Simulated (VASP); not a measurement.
# A single sheet of Bi2Te2PbS2: what the settings do to the level below the vacuum, part 3 of 5

How far does the level below the vacuum of a single sheet of Bi2Te2PbS2 depend on the numerical settings, and how far on the functional?

VASP 6.6.1, plane waves and PAW; the level of theory is named at each step.

So far, highest filled level below the vacuum (eV): step 2 (the base run) 5.60; step 3 (another mesh, mesh points along a 3, k-mesh 3×3×1) 5.59.

**7. Another vacuum, vacuum width 5**

Level of this step: PBEsol; plane waves and PAW (Te, Bi, S, Pb) (VASP).

Too little vacuum lets the faces of neighbouring images overlap, and too much only costs plane waves.

INCAR reads:

```
SYSTEM = Bi2Te2PbS2
PREC = Normal
ENCUT = 350
EDIFF = 1E-06
NELM = 120
ISMEAR = 0
SIGMA = 0.05
LREAL = .FALSE.
ALGO = Normal
GGA = PS
NBANDS = 26
LORBIT = 11
LWAVE = .FALSE.
LCHARG = .FALSE.
KPAR = 4
IDIPOL = 3
LDIPOL = .TRUE.
DIPOL = 0.5 0.5 0.5
LVHAR = .TRUE.
LVACPOTAV = .TRUE.
```

POSCAR reads:

```
Bi2Te2PbS2
1.0
    4.2701000000      0.0000000000      0.0000000000
   -2.1350500000      3.6980150770      0.0000000000
    0.0000000000      0.0000000000     15.4540012131
Te Bi S Pb
2 2 2 1
Direct
    0.6666666670      0.3333333330      0.8382295973
    0.6666666670      0.3333333330      0.1617704027
    0.0000000000      0.0000000000      0.7230021083
    0.3333333330      0.6666666670      0.2769978917
    0.3333333330      0.6666666670      0.6098143520
    0.0000000000      0.0000000000      0.3901856480
    0.6666666670      0.3333333330      0.5000000000
```

KPOINTS reads:

```
Automatic mesh
0
Gamma
9 9 1
0 0 0
```

The projector-augmented-wave data sets are Te, Bi, S and Pb (PBE family, release 64).

Started as:

```sh
mpirun -np 4 vasp_std
```

What it wrote:

```text
[... set-up lines as in an earlier step ...]
 entering main loop
       N       E                     dE             d eps       ncg     rms          rms(c)
DAV:   1     0.171648447103E+03    0.17165E+03   -0.11218E+04   624   0.853E+02
DAV:   2    -0.126283450063E+02   -0.18428E+03   -0.17945E+03   866   0.162E+02
DAV:   3    -0.311935093406E+02   -0.18565E+02   -0.18437E+02   758   0.571E+01
DAV:   4    -0.318551019648E+02   -0.66159E+00   -0.65973E+00   950   0.116E+01
DAV:   5    -0.318649187755E+02   -0.98168E-02   -0.98066E-02   804   0.152E+00    0.122E+01
DAV:   6    -0.307797828915E+02    0.10851E+01   -0.25584E+00   796   0.727E+00    0.778E+00
DAV:   7    -0.308172610556E+02   -0.37478E-01   -0.10370E+00   736   0.410E+00    0.278E+00
DAV:   8    -0.307938993228E+02    0.23362E-01   -0.13184E-01   788   0.171E+00    0.114E+00
DAV:   9    -0.307945344092E+02   -0.63509E-03   -0.16298E-02   788   0.598E-01    0.479E-01
DAV:  10    -0.307947029232E+02   -0.16851E-03   -0.24034E-03   806   0.282E-01    0.203E-01
DAV:  11    -0.307947334878E+02   -0.30565E-04   -0.31627E-04   742   0.102E-01    0.459E-02
DAV:  12    -0.307947528429E+02   -0.19355E-04   -0.26833E-04   798   0.669E-02    0.336E-02
DAV:  13    -0.307947571534E+02   -0.43105E-05   -0.22043E-05   822   0.214E-02    0.289E-02
DAV:  14    -0.307947661586E+02   -0.90052E-05   -0.53998E-06   624   0.107E-02    0.195E-02
DAV:  15    -0.307947721480E+02   -0.59895E-05   -0.14079E-05   778   0.162E-02    0.132E-02
DAV:  16    -0.307947733893E+02   -0.12413E-05   -0.25838E-06   618   0.779E-03    0.807E-03
DAV:  17    -0.307947735073E+02   -0.11798E-06   -0.18812E-07   372   0.235E-03
 -----------------------------------------------------------------------------
|                                                                             |
|           W    W    AA    RRRRR   N    N  II  N    N   GGGG   !!!           |
|           W    W   A  A   R    R  NN   N  II  NN   N  G    G  !!!           |
|           W    W  A    A  R    R  N N  N  II  N N  N  G       !!!           |
|           W WW W  AAAAAA  RRRRR   N  N N  II  N  N N  G  GGG   !            |
|           WW  WW  A    A  R   R   N   NN  II  N   NN  G    G                |
|           W    W  A    A  R    R  N    N  II  N    N   GGGG   !!!           |
|                                                                             |
|     The minimum charge density times volume of the cell along the axis      |
|     of the dipole correction is larger 1E-1, which could mean that your     |
|     workfunction is not accurate as there is no field free region in        |
|     your cell. Please consider either increasing the size of your cell      |
|     along the dipole correction (vacuum dimension) or perhaps               |
|     increasing the precision of your calculation.                           |
|                                                                             |
 -----------------------------------------------------------------------------

 [... a notice as in an earlier step ...]

   1 F= -.30794774E+02 E0= -.30794774E+02  d E =-.146481E-11
 -----------------------------------------------------------------------------
|                                                                             |
|           W    W    AA    RRRRR   N    N  II  N    N   GGGG   !!!           |
|           W    W   A  A   R    R  NN   N  II  NN   N  G    G  !!!           |
|           W    W  A    A  R    R  N N  N  II  N N  N  G       !!!           |
|           W WW W  AAAAAA  RRRRR   N  N N  II  N  N N  G  GGG   !            |
|           WW  WW  A    A  R   R   N   NN  II  N   NN  G    G                |
|           W    W  A    A  R    R  N    N  II  N    N   GGGG   !!!           |
|                                                                             |
|     The minimum charge density times volume of the cell along the axis      |
|     of the dipole correction is larger 1E-1, which could mean that your     |
|     workfunction is not accurate as there is no field free region in        |
|     your cell. Please consider either increasing the size of your cell      |
|     along the dipole correction (vacuum dimension) or perhaps               |
|     increasing the precision of your calculation.                           |
|                                                                             |
 -----------------------------------------------------------------------------

 [... a notice as in an earlier step ...]
```

Run time: 8.2 s. Hardware: 4 MPI ranks of AMD EPYC 7R43, shared host; peak memory 0.69 GiB.

OUTCAR, selected parts (step 7):

```text
   ENCUT  =  350.0 eV  25.72 Ry    5.07 a.u.   6.51  6.51 23.57*2*pi/ulx,y,z

   NELECT =      38.0000    total number of electrons

 dipolmoment           0.000000      0.000000     -0.000003 electrons x Angstroem

 E-fermi :   3.1646

 k-point     1 :       0.0000    0.0000    0.0000
  band No.  band energies     occupation
    ...
     15       2.5782      2.00000
     16       2.5782      2.00000
     17       2.6465      2.00000
     18       2.6465      2.00000
     19       2.7293      2.00000
     20       3.8866      0.00000
     21       4.7724      0.00000
     22       4.9745      0.00000
     23       4.9745      0.00000
     24       5.3732      0.00000
    ...

  Total       -2.7112360     -2.7112360     -2.1339905      0.0000000      0.0000000      0.0000000
  in kB      -17.8004195    -17.8004195    -14.0105571      0.0000000      0.0000000      0.0000000
  external PRESSURE =     -16.5371320 kB  Pullay stress =       0.0000000 kB

 POSITION                                       TOTAL-FORCE (eV/Angst)
 -----------------------------------------------------------------------------------
      2.13505      1.23267     12.95400         0.000000     -0.000000     -0.144067
      2.13505      1.23267      2.50000         0.000000      0.000000      0.144067
      0.00000      0.00000     11.17328         0.000000      0.000000     -0.041890
     -0.00000      2.46534      4.28073        -0.000000      0.000000      0.041890
     -0.00000      2.46534      9.42407        -0.000000      0.000000      0.003989
      0.00000      0.00000      6.02993         0.000000     -0.000000     -0.003989
      2.13505      1.23267      7.72700        -0.000000      0.000000      0.000000
 -----------------------------------------------------------------------------------
    total drift:                               -0.000003      0.000001     -0.000119

  FREE ENERGIE OF THE ION-ELECTRON SYSTEM (eV)
  ---------------------------------------------------
  free  energy   TOTEN  =       -30.7947735073 eV

  energy  without entropy=      -30.7947735073  energy(sigma->0) =      -30.79477351

[... 4 parts as in an earlier step ...]

[... 12 further parts left out ...]
```

Numbers from this step:

| Quantity | Value |
| --- | --- |
| electronic cycles | 17 |
| free energy (TOTEN) | -30.79 eV |
| Fermi energy | 3.165 eV |
| dipole moment | 0, 0, -3.00e-6 e·Å |
| gap on the k-mesh | 0.9517 eV |
| least direct gap on the k-mesh | 1.157 eV |

Force by atom:

```csv
atom,x (eV/Å),y (eV/Å),z (eV/Å),size
Te1,0.000,0.000,-0.144,0.144
Te2,0.000,0.000,0.144,0.144
Bi3,0.000,0.000,-0.042,0.042
Bi4,0.000,0.000,0.042,0.042
S5,0.000,0.000,0.004,0.004
S6,0.000,0.000,-0.004,0.004
Pb7,0.000,0.000,0.000,0.000
```

The program found no flat vacuum in this gap and printed no vacuum level, so no level below the vacuum can be given.

**8. Another vacuum, vacuum width 8**

INCAR is that of step 7.

POSCAR reads:

```
Bi2Te2PbS2
1.0
    4.2701000000      0.0000000000      0.0000000000
   -2.1350500000      3.6980150770      0.0000000000
    0.0000000000      0.0000000000     18.4540012131
Te Bi S Pb
2 2 2 1
Direct
    0.6666666670      0.3333333330      0.7832448392
    0.6666666670      0.3333333330      0.2167551608
    0.0000000000      0.0000000000      0.6867494649
    0.3333333330      0.6666666670      0.3132505351
    0.3333333330      0.6666666670      0.5919622313
    0.0000000000      0.0000000000      0.4080377687
    0.6666666670      0.3333333330      0.5000000000
```

KPOINTS is that of step 7.

Started as:

```sh
mpirun -np 4 vasp_std
```

What it wrote:

```text
[... set-up lines as in an earlier step ...]
 entering main loop
       N       E                     dE             d eps       ncg     rms          rms(c)
DAV:   1     0.183933861920E+03    0.18393E+03   -0.10902E+04   624   0.836E+02
DAV:   2    -0.870557093901E+01   -0.19264E+03   -0.18789E+03   864   0.161E+02
DAV:   3    -0.308560949636E+02   -0.22151E+02   -0.21978E+02   766   0.607E+01
DAV:   4    -0.318379802507E+02   -0.98189E+00   -0.97843E+00   956   0.138E+01
[...]
DAV:  14    -0.307795064195E+02   -0.69170E-05   -0.22513E-05   680   0.222E-02    0.847E-03
DAV:  15    -0.307795082376E+02   -0.18181E-05   -0.81219E-06   800   0.122E-02    0.888E-03
DAV:  16    -0.307795076999E+02    0.53768E-06   -0.14761E-06   512   0.687E-03
 [... a notice as in an earlier step ...]

   1 F= -.30779508E+02 E0= -.30779508E+02  d E =-.489376E-14
 [... a notice as in an earlier step ...]
```

Wall time 9.2 s (4 MPI ranks); peak memory 0.75 GiB.

From OUTCAR (step 8):

```text
  Total       -2.7139116     -2.7139116     -2.0036756     -0.0000000      0.0000000      0.0000000
  in kB      -14.9213810    -14.9213810    -11.0164260     -0.0000000      0.0000000      0.0000000
  external PRESSURE =     -13.6197293 kB  Pullay stress =       0.0000000 kB

 POSITION                                       TOTAL-FORCE (eV/Angst)
 -----------------------------------------------------------------------------------
      2.13505      1.23267     14.45400        -0.000000     -0.000000     -0.167833
      2.13505      1.23267      4.00000         0.000000     -0.000000      0.167833
      0.00000      0.00000     12.67328         0.000000      0.000000     -0.037507
     -0.00000      2.46534      5.78073        -0.000000     -0.000000      0.037507
     -0.00000      2.46534     10.92407         0.000000      0.000000      0.004737
      0.00000      0.00000      7.52993         0.000000     -0.000000     -0.004737
      2.13505      1.23267      9.22700         0.000000     -0.000000      0.000000
 -----------------------------------------------------------------------------------
    total drift:                               -0.000003      0.000002     -0.000045

  FREE ENERGIE OF THE ION-ELECTRON SYSTEM (eV)
  ---------------------------------------------------
  free  energy   TOTEN  =       -30.7795076999 eV

  energy  without entropy=      -30.7795076999  energy(sigma->0) =      -30.77950770

[... 1 part as in an earlier step ...]

[... 2 further parts left out ...]
[key lines of the parts left out:]
E-fermi :   1.8021
```

The program found no flat vacuum in this gap and printed no vacuum level, so no level below the vacuum can be given.

**9. Another vacuum, vacuum width 24**

INCAR is that of step 8.

POSCAR reads:

```
Bi2Te2PbS2
1.0
    4.2701000000      0.0000000000      0.0000000000
   -2.1350500000      3.6980150770      0.0000000000
    0.0000000000      0.0000000000     34.4540012131
Te Bi S Pb
2 2 2 1
Direct
    0.6666666670      0.3333333330      0.6517095380
    0.6666666670      0.3333333330      0.3482904620
    0.0000000000      0.0000000000      0.6000253884
    0.3333333330      0.6666666670      0.3999746116
    0.3333333330      0.6666666670      0.5492561406
    0.0000000000      0.0000000000      0.4507438594
    0.6666666670      0.3333333330      0.5000000000
```

KPOINTS is that of step 8.

Started as:

```sh
mpirun -np 4 vasp_std
```

What it wrote:

```text
[... set-up lines as in an earlier step ...]
 entering main loop
       N       E                     dE             d eps       ncg     rms          rms(c)
DAV:   1     0.239112955448E+03    0.23911E+03   -0.97359E+03   624   0.765E+02
DAV:   2     0.609409893900E+01   -0.23302E+03   -0.22751E+03   968   0.162E+02
DAV:   3    -0.297218716029E+02   -0.35816E+02   -0.35481E+02   738   0.701E+01
DAV:   4    -0.318246300866E+02   -0.21028E+01   -0.20954E+01   990   0.190E+01
[...]
DAV:  21    -0.307793734458E+02   -0.33704E-05   -0.44907E-08   360   0.867E-04    0.119E-03
DAV:  22    -0.307793824084E+02   -0.89626E-05   -0.17500E-07   500   0.111E-03    0.731E-04
DAV:  23    -0.307793834070E+02   -0.99864E-06   -0.23722E-08   360   0.507E-04
 [... a notice as in an earlier step ...]

   1 F= -.30779383E+02 E0= -.30779383E+02  d E =-.494456E-14
```

Elapsed: 22 s, on 4 MPI ranks; peak memory 1.2 GiB.

From OUTCAR (step 9):

```text
  Total       -2.7156443     -2.7156443     -2.0140723      0.0000000     -0.0000000      0.0000000
  in kB       -7.9971839     -7.9971839     -5.9311547      0.0000000     -0.0000000      0.0000000
  external PRESSURE =      -7.3085075 kB  Pullay stress =       0.0000000 kB

 POSITION                                       TOTAL-FORCE (eV/Angst)
 -----------------------------------------------------------------------------------
      2.13505      1.23267     22.45400        -0.000000      0.000000     -0.167817
      2.13505      1.23267     12.00000         0.000000      0.000000      0.167817
      0.00000      0.00000     20.67328         0.000000     -0.000000     -0.037593
     -0.00000      2.46534     13.78073         0.000000      0.000000      0.037593
     -0.00000      2.46534     18.92407        -0.000000     -0.000000      0.005638
      0.00000      0.00000     15.52993         0.000000      0.000000     -0.005638
      2.13505      1.23267     17.22700         0.000000      0.000000     -0.000000
 -----------------------------------------------------------------------------------
    total drift:                               -0.000003      0.000001     -0.000099

  FREE ENERGIE OF THE ION-ELECTRON SYSTEM (eV)
  ---------------------------------------------------
  free  energy   TOTEN  =       -30.7793834070 eV

  energy  without entropy=      -30.7793834070  energy(sigma->0) =      -30.77938341

[... 1 part as in an earlier step ...]

[... 2 further parts left out ...]
[key lines of the parts left out:]
E-fermi :  -1.5139
```

Against the base run its depth below the vacuum changes by +0.00 eV and the energy by -0.0 meV an atom.

**10. Side by side**

Times are for 4 MPI ranks of AMD EPYC 7R43, shared host. The runs compared:

```csv
no.,vacuum width,electronic cycles,gap on the k-mesh (eV),least direct gap on the k-mesh (eV),time,memory (GiB)
1,5,17,0.9517,1.157,8.2 s,0.69
2,8,16,0.9185,1.046,9.2 s,0.75
3,24,23,0.9162,1.040,22 s,1.2
```

**11. A lower cutoff, ENCUT 210**

A lower cutoff is cheaper, and the test is whether a potential difference survives it better than the total energy.

INCAR: that of step 9 with these lines changed.

```diff
@@ -2,3 +2,3 @@
 PREC = Normal
-ENCUT = 350
+ENCUT = 210
 EDIFF = 1E-06
```

POSCAR reads:

```
Bi2Te2PbS2
1.0
    4.2701000000      0.0000000000      0.0000000000
   -2.1350500000      3.6980150770      0.0000000000
    0.0000000000      0.0000000000     25.4540012116
Te Bi S Pb
2 2 2 1
Direct
    0.6666666670      0.3333333330      0.7053508430
    0.6666666670      0.3333333330      0.2946491570
    0.0000000000      0.0000000000      0.6353922640
    0.3333333330      0.6666666670      0.3646077360
    0.3333333330      0.6666666670      0.5666720770
    0.0000000000      0.0000000000      0.4333279230
    0.6666666670      0.3333333330      0.5000000000
```

KPOINTS is that of step 9.

Started as:

```sh
mpirun -np 4 vasp_std
```

What it wrote:

```text
[... set-up lines as in an earlier step ...]
 entering main loop
       N       E                     dE             d eps       ncg     rms          rms(c)
DAV:   1     0.173368838747E+03    0.17337E+03   -0.80110E+03   624   0.535E+02
DAV:   2    -0.781852727395E+01   -0.18119E+03   -0.17750E+03   910   0.146E+02
DAV:   3    -0.305689300489E+02   -0.22750E+02   -0.22532E+02   732   0.579E+01
DAV:   4    -0.317669140215E+02   -0.11980E+01   -0.11951E+01   980   0.145E+01
[...]
DAV:  21    -0.307493151942E+02   -0.30485E-05   -0.33130E-08   366   0.726E-04    0.153E-03
DAV:  22    -0.307493198774E+02   -0.46832E-05   -0.96750E-08   436   0.107E-03    0.106E-03
DAV:  23    -0.307493200789E+02   -0.20157E-06   -0.10126E-08   360   0.368E-04
 [... a notice as in an earlier step ...]

   1 F= -.30749320E+02 E0= -.30749320E+02  d E =-.473209E-14
```

Run time: 7.8 s. Hardware: 4 MPI ranks; peak memory 0.59 GiB.

Parts of OUTCAR (step 11):

```text
  Total       -4.0126143     -4.0126143     -3.2902447     -0.0000000      0.0000000      0.0000000
  in kB      -15.9946674    -15.9946674    -13.1152325     -0.0000000      0.0000000      0.0000000
  external PRESSURE =     -15.0348558 kB  Pullay stress =       0.0000000 kB

 POSITION                                       TOTAL-FORCE (eV/Angst)
 -----------------------------------------------------------------------------------
      2.13505      1.23267     17.95400        -0.000000      0.000000     -0.164963
      2.13505      1.23267      7.50000         0.000000     -0.000000      0.164963
      0.00000      0.00000     16.17328        -0.000000      0.000000     -0.028150
     -0.00000      2.46534      9.28073         0.000000     -0.000000      0.028150
     -0.00000      2.46534     14.42407         0.000000      0.000000      0.002565
      0.00000      0.00000     11.02993        -0.000000      0.000000     -0.002565
      2.13505      1.23267     12.72700        -0.000000      0.000000      0.000000
 -----------------------------------------------------------------------------------
    total drift:                                0.000001     -0.000002     -0.000153

  FREE ENERGIE OF THE ION-ELECTRON SYSTEM (eV)
  ---------------------------------------------------
  free  energy   TOTEN  =       -30.7493200789 eV

  energy  without entropy=      -30.7493200789  energy(sigma->0) =      -30.74932008

[... 1 part as in an earlier step ...]

[... 2 further parts left out ...]
[key lines of the parts left out:]
E-fermi :  -0.1581
```

This step gave:

```
free energy (TOTEN)                               : -30.75 eV
Fermi energy                                      : -0.1581 eV
dipole moment                                     : 0, 0, -5.00e-6 e·Å
vacuum levels                                     : 5.163, 5.163 eV
ionisation potentials of the upper and lower face : 5.580, 5.580 eV
electron affinities of the upper and lower face   : 4.667, 4.667 eV
highest filled level below the vacuum             : 5.580 eV
gap on the k-mesh                                 : 0.9131 eV
least direct gap on the k-mesh                    : 1.038 eV
```

Against the base run its depth below the vacuum changes by -0.02 eV and the energy by +4.3 meV an atom.

(Continued in part 4 of 5.)

[Lines on the potential files, build, host, timing and source positions are cut from VASP's logs without a mark.]

[Logs are printed without paths, hosts, clocks, repeated set-up lines and the standing remarks that a program may print on its own settings, such as how far it seeks lower states.]

[Hosts, paths, dates, database ids (printed as entryN), source tags and the programs' standing remarks are cut or masked in the printed files.]

[In band tables of VASP the shares of atoms and orbitals are scaled to a sum of 1 inside the atoms' spheres.]

[Runs that stopped without an error message from VASP are left out.]
